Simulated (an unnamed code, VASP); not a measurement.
# SiC (Moissanite 3C) in two plane-wave programs

One calculation is typed for both programs; each brings its own data sets. How far apart do they land? The cell is taken from a series of runs on this material, whose earlier steps may have relaxed, scaled, displaced or heated it; both programs get it as it stands.

Program: the unnamed code. Level of theory: plane waves, with VASP 6.6.1 beside it; PBE. Results are calculated unless marked as measured.

### 1. The structure

Symmetry: I-4m2, No. 119, tetragonal system. The conventional cell has a = 3.089 Å, b = 3.089 Å, c = 4.424 Å, α = 90.00°, β = 90.00°, γ = 90.00°. C has 4 Si at 1.90 Å nearest. Nearest to Si lie 4 C at 1.90 Å. Farther neighbours are not listed.

### 2. VASP: zone-centre phonons, PBE, pair 1

Second derivatives magnify differences that forces hide, and they need a tight electronic threshold.

Lines of VASP's logs that name or quote its potential files are left out.

Input file INCAR:

```
SYSTEM = SiC
PREC = Accurate
ENCUT = 600
EDIFF = 1E-08
NELM = 120
ISMEAR = 0
SIGMA = 0.01
LREAL = .FALSE.
ALGO = Normal
GGA = PE
NBANDS = 10
LORBIT = 11
LWAVE = .FALSE.
LCHARG = .FALSE.
ISIF = 2
IBRION = 8
LEPSILON = .TRUE.
LASPH = .TRUE.
GGA_COMPAT = .FALSE.
EFERMI = MIDGAP
KPAR = 2
```

Input file POSCAR:

```
SiC
1.0
    0.0000000000      2.1845563994      2.2117549394
    2.1845563994      0.0000000000      2.2117549394
    2.1845563994      2.1845563994      0.0000000000
C Si
1 1
Direct
    0.7500000000      0.7500000000      0.7500000000
    0.0000000000      0.0000000000      0.0000000000
```

Input file KPOINTS:

```
Automatic mesh
0
Gamma
12 12 12
0 0 0
```

PAW data sets: C and Si (PBE family, release 64).

Run with:

```
$ mpirun -np 2 vasp_std
```

Numbers of over 12 decimals in the logs are rounded to 6 here.

What it wrote:

```text
[banner, memory and clock lines left out]
running    2 mpi-ranks, on    1 nodes
 distrk:  each k-point on    1 cores,    2 groups
 distr:  one band on    1 cores,    1 groups

 POSCAR found type information on POSCAR C Si
 POSCAR found :  2 types and       2 ions
 LDA part: xc-table for (Slater+PW92), standard interpolation
 POSCAR, INCAR and KPOINTS ok, starting setup
 FFT: planning ... GRIDC
 FFT: planning ... GRID_SOFT
 FFT: planning ... GRID
 WAVECAR not read
 entering main loop
       N       E                     dE             d eps       ncg     rms          rms(c)
DAV:   1     0.674457929153E+01    0.67446E+01   -0.43770E+03  3308   0.766E+02
DAV:   2    -0.160967524995E+02   -0.22841E+02   -0.21823E+02  4274   0.118E+02
DAV:   3    -0.168558499497E+02   -0.75910E+00   -0.75752E+00  3846   0.194E+01
DAV:   4    -0.168591765609E+02   -0.33266E-02   -0.33263E-02  3742   0.158E+00
DAV:   5    -0.168591929540E+02   -0.16393E-04   -0.16393E-04  3830   0.105E-01    0.860E+00
DAV:   6    -0.151120017720E+02    0.17472E+01   -0.67189E+00  3398   0.124E+01    0.377E+00
DAV:   7    -0.150674916341E+02    0.44510E-01   -0.34898E-01  3852   0.368E+00    0.174E+00
DAV:   8    -0.150599328837E+02    0.75588E-02   -0.20277E-02  3394   0.103E+00    0.164E-01
DAV:   9    -0.150600709375E+02   -0.13805E-03   -0.15104E-03  4310   0.236E-01    0.111E-01
DAV:  10    -0.150601815556E+02   -0.11062E-03   -0.22051E-04  3610   0.985E-02    0.245E-02
DAV:  11    -0.150601838535E+02   -0.22979E-05   -0.40668E-05  3712   0.353E-02    0.598E-03
DAV:  12    -0.150601842671E+02   -0.41364E-06   -0.16302E-06  3478   0.867E-03    0.991E-04
DAV:  13    -0.150601843111E+02   -0.44000E-07   -0.82829E-08  3660   0.221E-03    0.108E-03
DAV:  14    -0.150601842950E+02    0.16115E-07   -0.61327E-09  2500   0.567E-04    0.338E-04
DAV:  15    -0.150601842967E+02   -0.16997E-08   -0.73507E-10  1696   0.204E-04
   1 F= -.15060184E+02 E0= -.15060184E+02  d E =0.000000E+00
 Linear response reoptimize wavefunctions to high precision
DAV:   1    -0.150601842973E+02   -0.61539E-09   -0.49653E-11  1898   0.585E-05
DAV:   2    -0.150601842973E+02    0.32969E-11   -0.42886E-12  1682   0.170E-05
 Linear response G [H, r] |phi>, progress :
  Direction:   1
       N       E                     dE             d eps       ncg     rms
RMM:   1    -0.385664663201E+02   -0.38566E+02   -0.21631E+01  8438   0.440E+01
RMM:   2    -0.310745434131E+02    0.74919E+01   -0.23290E+00  5218   0.112E+01
RMM:   3    -0.310775363166E+02   -0.29929E-02   -0.28575E-02  5397   0.111E+00
RMM:   4    -0.310770145761E+02    0.52174E-03   -0.73670E-04  5714   0.130E-01
RMM:   5    -0.310769779570E+02    0.36619E-04   -0.53212E-05  5616   0.172E-02
RMM:   6    -0.310769737721E+02    0.41849E-05   -0.39997E-06  5914   0.248E-03
RMM:   7    -0.310769733156E+02    0.45650E-06    0.17671E-06  5543   0.443E-04
RMM:   8    -0.310769733714E+02   -0.55753E-07   -0.37901E-06  4771   0.146E-04
RMM:   9    -0.310769733761E+02   -0.46951E-08    0.17246E-06  4033   0.111E-04
RMM:  10    -0.310769733583E+02    0.17782E-07    0.18010E-06  3578   0.110E-04
RMM:  11    -0.310769733504E+02    0.79204E-08    0.12748E-05  2973   0.110E-04
RMM:  12    -0.310769733620E+02   -0.11621E-07    0.32099E-07  2262   0.109E-04
 Linear response G [H, r] |phi>, progress :
  Direction:   2
       N       E                     dE             d eps       ncg     rms
RMM:   1    -0.316729757209E+02   -0.31673E+02    0.17487E+01  8295   0.419E+01
RMM:   2    -0.271987919240E+02    0.44742E+01   -0.18697E+00  5160   0.101E+01
RMM:   3    -0.272000821196E+02   -0.12902E-02   -0.22727E-02  5342   0.987E-01
RMM:   4    -0.271997259932E+02    0.35613E-03   -0.52331E-04  5662   0.115E-01
RMM:   5    -0.271997032299E+02    0.22763E-04   -0.36132E-05  5595   0.155E-02
RMM:   6    -0.271997005846E+02    0.26453E-05   -0.36390E-06  5880   0.228E-03
RMM:   7    -0.271997002849E+02    0.29967E-06   -0.33388E-07  5451   0.422E-04
RMM:   8    -0.271997002528E+02    0.32165E-07    0.14538E-06  4748   0.146E-04
RMM:   9    -0.271997002389E+02    0.13872E-07    0.17704E-08  4021   0.113E-04
RMM:  10    -0.271997002142E+02    0.24721E-07    0.39167E-06  3620   0.112E-04
RMM:  11    -0.271997002643E+02   -0.50162E-07    0.11452E-05  2963   0.112E-04
RMM:  12    -0.271997002333E+02    0.31069E-07   -0.36107E-07  2259   0.110E-04
 Linear response G [H, r] |phi>, progress :
  Direction:   3
       N       E                     dE             d eps       ncg     rms
RMM:   1    -0.349008959017E+02   -0.34901E+02   -0.21794E+00  8256   0.427E+01
RMM:   2    -0.291330318914E+02    0.57679E+01   -0.20878E+00  5160   0.105E+01
RMM:   3    -0.291315071600E+02    0.15247E-02   -0.21975E-02  5308   0.104E+00
RMM:   4    -0.291313866018E+02    0.12056E-03   -0.29316E-04  5600   0.122E-01
RMM:   5    -0.291313870588E+02   -0.45693E-06   -0.11061E-05  5556   0.164E-02
RMM:   6    -0.291313867884E+02    0.27040E-06   -0.26743E-07  5753   0.237E-03
[...]
RMM:   1    -0.359070283751E+00   -0.35907E+00   -0.14398E+00  7408   0.256E+00
RMM:   2    -0.367597393531E+00   -0.85271E-02   -0.26491E-03  5192   0.368E-01
RMM:   3    -0.367615366346E+00   -0.17973E-04   -0.15563E-05  5256   0.253E-02
RMM:   4    -0.367615489691E+00   -0.12335E-06   -0.13340E-07  5361   0.257E-03
[...]
RMM:   3    -0.361620607487E+00    0.59768E-02   -0.47310E-03  9000   0.421E-01    0.526E-01
RMM:   4    -0.377689985034E+00   -0.16069E-01   -0.60348E-03  8998   0.490E-01    0.875E-02
RMM:   5    -0.381563070790E+00   -0.38731E-02   -0.16645E-04  9028   0.957E-02    0.129E-02
RMM:   6    -0.381761009919E+00   -0.19794E-03   -0.23099E-06  9431   0.118E-02    0.599E-03
RMM:   7    -0.381896311717E+00   -0.13530E-03   -0.73302E-07  9135   0.696E-03    0.511E-04
RMM:   8    -0.381901672032E+00   -0.53603E-05   -0.84852E-09  9903   0.631E-04    0.202E-04
RMM:   9    -0.381901021966E+00    0.65007E-06   -0.19234E-09  9286   0.345E-04    0.339E-05
RMM:  10    -0.381901277201E+00   -0.25524E-06   -0.15077E-10  6090   0.321E-05    0.938E-06
 change of polarisation eV/A/(eV/A) component  3 :     0.223     0.072     0.708
 dielectric tensor                  component  3 :     1.911     0.616     7.066
 Linear response DOF=           4
 Linear response progress:
  Degree of freedom:   1/  4
       N       E                     dE             d eps       ncg     rms          rms(c)
RMM:   1    -0.125758980488E+00   -0.12576E+00    0.65625E-02 21168   0.206E+00
RMM:   2    -0.123219395543E+00    0.25396E-02   -0.23499E-03 14553   0.393E-01    0.191E-01
RMM:   3    -0.123432770089E+00   -0.21337E-03   -0.65131E-04 14324   0.161E-01    0.958E-02
RMM:   4    -0.124524694516E+00   -0.10919E-02   -0.51227E-04 14332   0.138E-01    0.193E-02
RMM:   5    -0.124513975650E+00    0.10719E-04   -0.76345E-06 15325   0.227E-02    0.178E-03
RMM:   6    -0.124520350150E+00   -0.63745E-05   -0.82217E-08 15935   0.234E-03    0.971E-04
RMM:   7    -0.124515345177E+00    0.50050E-05   -0.10086E-08 15698   0.882E-04    0.738E-05
RMM:   8    -0.124516263387E+00   -0.91821E-06   -0.23314E-10 16518   0.128E-04    0.333E-05
RMM:   9    -0.124516205651E+00    0.57736E-07    0.56945E-10 16169   0.595E-05    0.484E-06
RMM:  10    -0.124516186333E+00    0.19318E-07    0.39038E-09 16986   0.112E-05    0.291E-06
RMM:  11    -0.124516197922E+00   -0.11589E-07   -0.13708E-09 14410   0.105E-05    0.226E-07
RMM:  12    -0.124516196763E+00    0.11586E-08   -0.82818E-11 10309   0.594E-06    0.620E-08
 first order change of Fermi-energy   0.62833E-04
 force on displaced ion       1 direction 1 : -18.320  -0.000  -0.000
 Born effective charge ion    1 direction 1 :  -2.672   0.000   0.000
 Linear response progress:
  Degree of freedom:   2/  4
       N       E                     dE             d eps       ncg     rms          rms(c)
RMM:   1    -0.125606478373E+00   -0.12561E+00    0.68386E-02 12332   0.206E+00
RMM:   2    -0.123154768515E+00    0.24517E-02   -0.23537E-03  8594   0.393E-01    0.193E-01
RMM:   3    -0.123352798806E+00   -0.19803E-03   -0.66959E-04  8417   0.163E-01    0.968E-02
RMM:   4    -0.124445641627E+00   -0.10928E-02   -0.52760E-04  8393   0.139E-01    0.194E-02
RMM:   5    -0.124430996904E+00    0.14645E-04   -0.82137E-06  8971   0.231E-02    0.183E-03
RMM:   6    -0.124437539948E+00   -0.65430E-05   -0.92002E-08  9301   0.239E-03    0.994E-04
RMM:   7    -0.124432411311E+00    0.51286E-05   -0.11523E-08  9167   0.877E-04    0.749E-05
RMM:   8    -0.124433335141E+00   -0.92383E-06   -0.69017E-10  9593   0.128E-04    0.346E-05
RMM:   9    -0.124433273478E+00    0.61663E-07   -0.18457E-10  9463   0.581E-05    0.484E-06
RMM:  10    -0.124433255225E+00    0.18253E-07    0.53180E-10  9925   0.101E-05    0.301E-06
RMM:  11    -0.124433268257E+00   -0.13031E-07   -0.41404E-09  8458   0.928E-06    0.336E-07
RMM:  12    -0.124433265916E+00    0.23405E-08    0.66197E-10  6266   0.473E-06    0.106E-07
 first order change of Fermi-energy  -0.20434E+01
 force on displaced ion       1 direction 3 :   0.000   0.000 -18.406
 Born effective charge ion    1 direction 3 :   0.000   0.000  -2.699
 Linear response progress:
  Degree of freedom:   3/  4
       N       E                     dE             d eps       ncg     rms          rms(c)
RMM:   1    -0.160264113645E-01   -0.16026E-01   -0.68482E-03 23177   0.857E-01
RMM:   2    -0.138882630716E-01    0.21381E-02   -0.58343E-04 14634   0.194E-01    0.121E-01
RMM:   3    -0.137887059171E-01    0.99557E-04   -0.35554E-05 14916   0.472E-02    0.704E-02
RMM:   4    -0.138191128141E-01   -0.30407E-04   -0.45832E-05 14921   0.526E-02    0.849E-03
RMM:   5    -0.137968072866E-01    0.22306E-04   -0.14205E-06 15352   0.109E-02    0.179E-03
RMM:   6    -0.137923510332E-01    0.44563E-05    0.15089E-08 15609   0.147E-03    0.717E-04
RMM:   7    -0.137907321350E-01    0.16189E-05   -0.13527E-08 15699   0.403E-04    0.101E-04
RMM:   8    -0.137907846613E-01   -0.52526E-07   -0.73983E-09 16137   0.998E-05    0.161E-05
RMM:   9    -0.137908093882E-01   -0.24727E-07   -0.41283E-09 16161   0.317E-05    0.991E-06
RMM:  10    -0.137907824645E-01    0.26924E-07   -0.14859E-09 16493   0.938E-06    0.846E-07
RMM:  11    -0.137907818049E-01    0.65964E-09    0.38945E-10 12816   0.400E-06    0.241E-07
 first order change of Fermi-energy  -0.50031E-05
 force on displaced ion       2 direction 1 : -18.322   0.000  -0.000
 Born effective charge ion    2 direction 1 :   2.671   0.000   0.000
 Linear response progress:
  Degree of freedom:   4/  4
       N       E                     dE             d eps       ncg     rms          rms(c)
RMM:   1    -0.159383767846E-01   -0.15938E-01   -0.42660E-03 13280   0.862E-01
RMM:   2    -0.140283275853E-01    0.19100E-02   -0.60775E-04  8634   0.193E-01    0.123E-01
RMM:   3    -0.139323920586E-01    0.95936E-04   -0.44725E-05  8782   0.483E-02    0.712E-02
RMM:   4    -0.139733366712E-01   -0.40945E-04   -0.49444E-05  8735   0.530E-02    0.878E-03
RMM:   5    -0.139513368865E-01    0.22000E-04   -0.21172E-06  8964   0.111E-02    0.181E-03
RMM:   6    -0.139469943262E-01    0.43426E-05   -0.33925E-08  9108   0.145E-03    0.740E-04
RMM:   7    -0.139453329099E-01    0.16614E-05   -0.23370E-09  9196   0.412E-04    0.101E-04
RMM:   8    -0.139453906722E-01   -0.57762E-07   -0.15419E-11  9413   0.976E-05    0.167E-05
RMM:   9    -0.139454150373E-01   -0.24365E-07   -0.18380E-09  9472   0.322E-05    0.101E-05
RMM:  10    -0.139453886296E-01    0.26408E-07   -0.10112E-10  9600   0.928E-06    0.932E-07
RMM:  11    -0.139453877686E-01    0.86105E-09    0.24930E-11  7413   0.407E-06    0.252E-07
 first order change of Fermi-energy   0.20443E+01
 force on displaced ion       2 direction 3 :  -0.000  -0.000 -18.406
 Born effective charge ion    2 direction 3 :   0.000   0.000   2.698
 Born effective charges drift removed
 Linear response finished
```

From OUTCAR (step 2):

```text
ion  position               nearest neighbor table
   1  0.750  0.750  0.750-   2 1.90   2 1.90   2 1.90   2 1.90
   2  0.000  0.000  0.000-   1 1.90   1 1.90   1 1.90   1 1.90

  LATTYP: Found a body centered tetragonal cell.
 ALAT       =     3.0894292878
 C/A-ratio  =     1.4318210474

 Subroutine GETGRP returns: Found  8 space group operations
 (whereof  8 operations were pure point group operations)

The static configuration has the point symmetry D_2d.

 Found    163 irreducible k-points:

   k-points           NKPTS =    163   k-points in BZ     NKDIM =    163   number of bands    NBANDS=     10

   dimension x,y,z NGX =    28 NGY =   28 NGZ =   28
   dimension x,y,z NGXF=    56 NGYF=   56 NGZF=   56

   ENCUT  =  600.0 eV  44.10 Ry    6.64 a.u.   6.21  6.21  6.17*2*pi/ulx,y,z

   NELECT =       8.0000    total number of electrons

 k-points in reciprocal lattice and weights: Automatic mesh
   0.00000000  0.00000000  0.00000000       0.001
   0.08333333 -0.00000000  0.00000000       0.005
   0.16666667  0.00000000  0.00000000       0.005
   0.25000000 -0.00000000  0.00000000       0.005
   0.33333333  0.00000000  0.00000000       0.005
   0.41666667 -0.00000000  0.00000000       0.005
   0.50000000 -0.00000000  0.00000000       0.002
   0.08333333  0.08333333  0.00000000       0.001
   0.16666667  0.08333333  0.00000000       0.005
[...]
-0.33333333  0.16666667  0.50000000       0.002
  -0.25000000  0.25000000  0.50000000       0.001

 average (electrostatic) potential at core
       1 -45.0693       2 -80.6497

  Total       -0.0236971     -0.0236971     -0.4524970      0.0000000      0.0000000      0.0000000
  in kB       -1.7985109     -1.7985109    -34.3425690      0.0000000      0.0000000      0.0000000
  external PRESSURE =     -12.6465303 kB  Pullay stress =       0.0000000 kB

  energy-cutoff  :      600.00
  volume of cell :       21.11
      direct lattice vectors                 reciprocal lattice vectors
     0.000000000  2.184556399  2.211754939    -0.228879419  0.228879419  0.226064828
     2.184556399  0.000000000  2.211754939     0.228879419 -0.228879419  0.226064828
     2.184556399  2.184556399  0.000000000     0.228879419  0.228879419 -0.226064828

 POSITION                                       TOTAL-FORCE (eV/Angst)
 -----------------------------------------------------------------------------------
      3.27683      3.27683      3.31763        -0.000000     -0.000000     -0.000000
      0.00000      0.00000      0.00000         0.000000      0.000000      0.000000
 -----------------------------------------------------------------------------------
    total drift:                                0.000000      0.000000      0.000000

 MACROSCOPIC STATIC DIELECTRIC TENSOR (including local field effects in DFT)
 ------------------------------------------------------
           7.010081     0.000000    -0.000000
          -0.000000     7.010081    -0.000000
           0.000000     0.000000     7.065729
 ------------------------------------------------------

 PIEZOELECTRIC TENSOR (including local field effects)  for field in x, y, z        (C/m^2)
          XX          YY          ZZ          XY          YZ          ZX
  --------------------------------------------------------------------------------
  x     0.00000     0.00000     0.00000     0.00000     0.98562     0.00000
  y    -0.00000    -0.00000     0.00000     0.00000     0.00000     0.98562
  z     0.00000     0.00000     0.00000     0.97292     0.00000     0.00000

 BORN EFFECTIVE CHARGES (including local field effects) (in |e|, cummulative output)
 ---------------------------------------------------------------------------------
 ion    1
    1    -2.67192     0.00000     0.00000
    2     0.00000    -2.67192     0.00000
    3     0.00000     0.00000    -2.69842
 ion    2
    1     2.67192     0.00000     0.00000
    2     0.00000     2.67192     0.00000
    3     0.00000     0.00000     2.69842

 Eigenvectors and eigenvalues of the dynamical matrix
 ----------------------------------------------------

   1 f  =   23.123425 THz   145.288761 2PiTHz  771.314417 cm-1    95.630757 meV
             X         Y         Z           dx          dy          dz
      3.276835  3.276835  3.317632     0.000000   -0.000000   -0.836926
      0.000000  0.000000  0.000000    -0.000000   -0.000000    0.547315

   2 f  =   23.069660 THz   144.950951 2PiTHz  769.521039 cm-1    95.408406 meV
             X         Y         Z           dx          dy          dz
      3.276835  3.276835  3.317632    -0.000000   -0.836906    0.000000
      0.000000  0.000000  0.000000     0.000000    0.547346    0.000000

   3 f  =   23.069660 THz   144.950951 2PiTHz  769.521039 cm-1    95.408406 meV
             X         Y         Z           dx          dy          dz
      3.276835  3.276835  3.317632     0.836906    0.000000    0.000000
      0.000000  0.000000  0.000000    -0.547346    0.000000    0.000000

   4 f/i=    0.000049 THz     0.000309 2PiTHz    0.001640 cm-1     0.000203 meV
             X         Y         Z           dx          dy          dz
      3.276835  3.276835  3.317632     0.000000    0.000000    0.547315
      0.000000  0.000000  0.000000     0.000000    0.000000    0.836926

   5 f/i=    0.000807 THz     0.005068 2PiTHz    0.026903 cm-1     0.003336 meV
             X         Y         Z           dx          dy          dz
      3.276835  3.276835  3.317632     0.118067    0.534461   -0.000000
      0.000000  0.000000  0.000000     0.180527    0.817204   -0.000000

   6 f/i=    0.000807 THz     0.005068 2PiTHz    0.026903 cm-1     0.003336 meV
             X         Y         Z           dx          dy          dz
      3.276835  3.276835  3.317632     0.534461   -0.118067    0.000000
      0.000000  0.000000  0.000000     0.817204   -0.180527    0.000000

 MACROSCOPIC STATIC DIELECTRIC TENSOR IONIC CONTRIBUTION
 ------------------------------------------------------
           3.340188    -0.000000     0.000000
          -0.000000     3.340188     0.000000
           0.000000     0.000000     3.391072
 ------------------------------------------------------

 ELASTIC MODULI CONTR FROM IONIC RELAXATION (kBar)
 Direction    XX          YY          ZZ          XY          YZ          ZX
 --------------------------------------------------------------------------------
 XX           0.0000      0.0000      0.0000      0.0000      0.0000      0.0000
 YY           0.0000      0.0000      0.0000      0.0000      0.0000      0.0000
 ZZ           0.0000      0.0000      0.0000      0.0000      0.0000      0.0000
 XY           0.0000      0.0000      0.0000   -200.5907      0.0000      0.0000
 YZ           0.0000      0.0000      0.0000      0.0000   -198.0622      0.0000
 ZX           0.0000      0.0000      0.0000      0.0000      0.0000   -190.3654
 --------------------------------------------------------------------------------

 PIEZOELECTRIC TENSOR IONIC CONTR  for field in x, y, z        (C/m^2)
          XX          YY          ZZ          XY          YZ          ZX
  --------------------------------------------------------------------------------
  x     0.00000     0.00000     0.00000     0.00000    -0.76535     0.00000
  y     0.00000     0.00000     0.00000     0.00000     0.00000    -0.75033
  z     0.00000     0.00000     0.00000    -0.77606     0.00000     0.00000
```

[end of part 1 of 2]

[Lines on the potential files, build, host, timing and source positions are cut from VASP's logs without a mark.]

[Logs are printed without paths, hosts, clocks, repeated set-up lines and the standing remarks that a program may print on its own settings, such as how far it seeks lower states.]

[Hosts, paths, dates, database ids (printed as entryN), source tags and the programs' standing remarks are cut or masked in the printed files.]

[VASP runs that did not converge can be left out without a line of their own.]
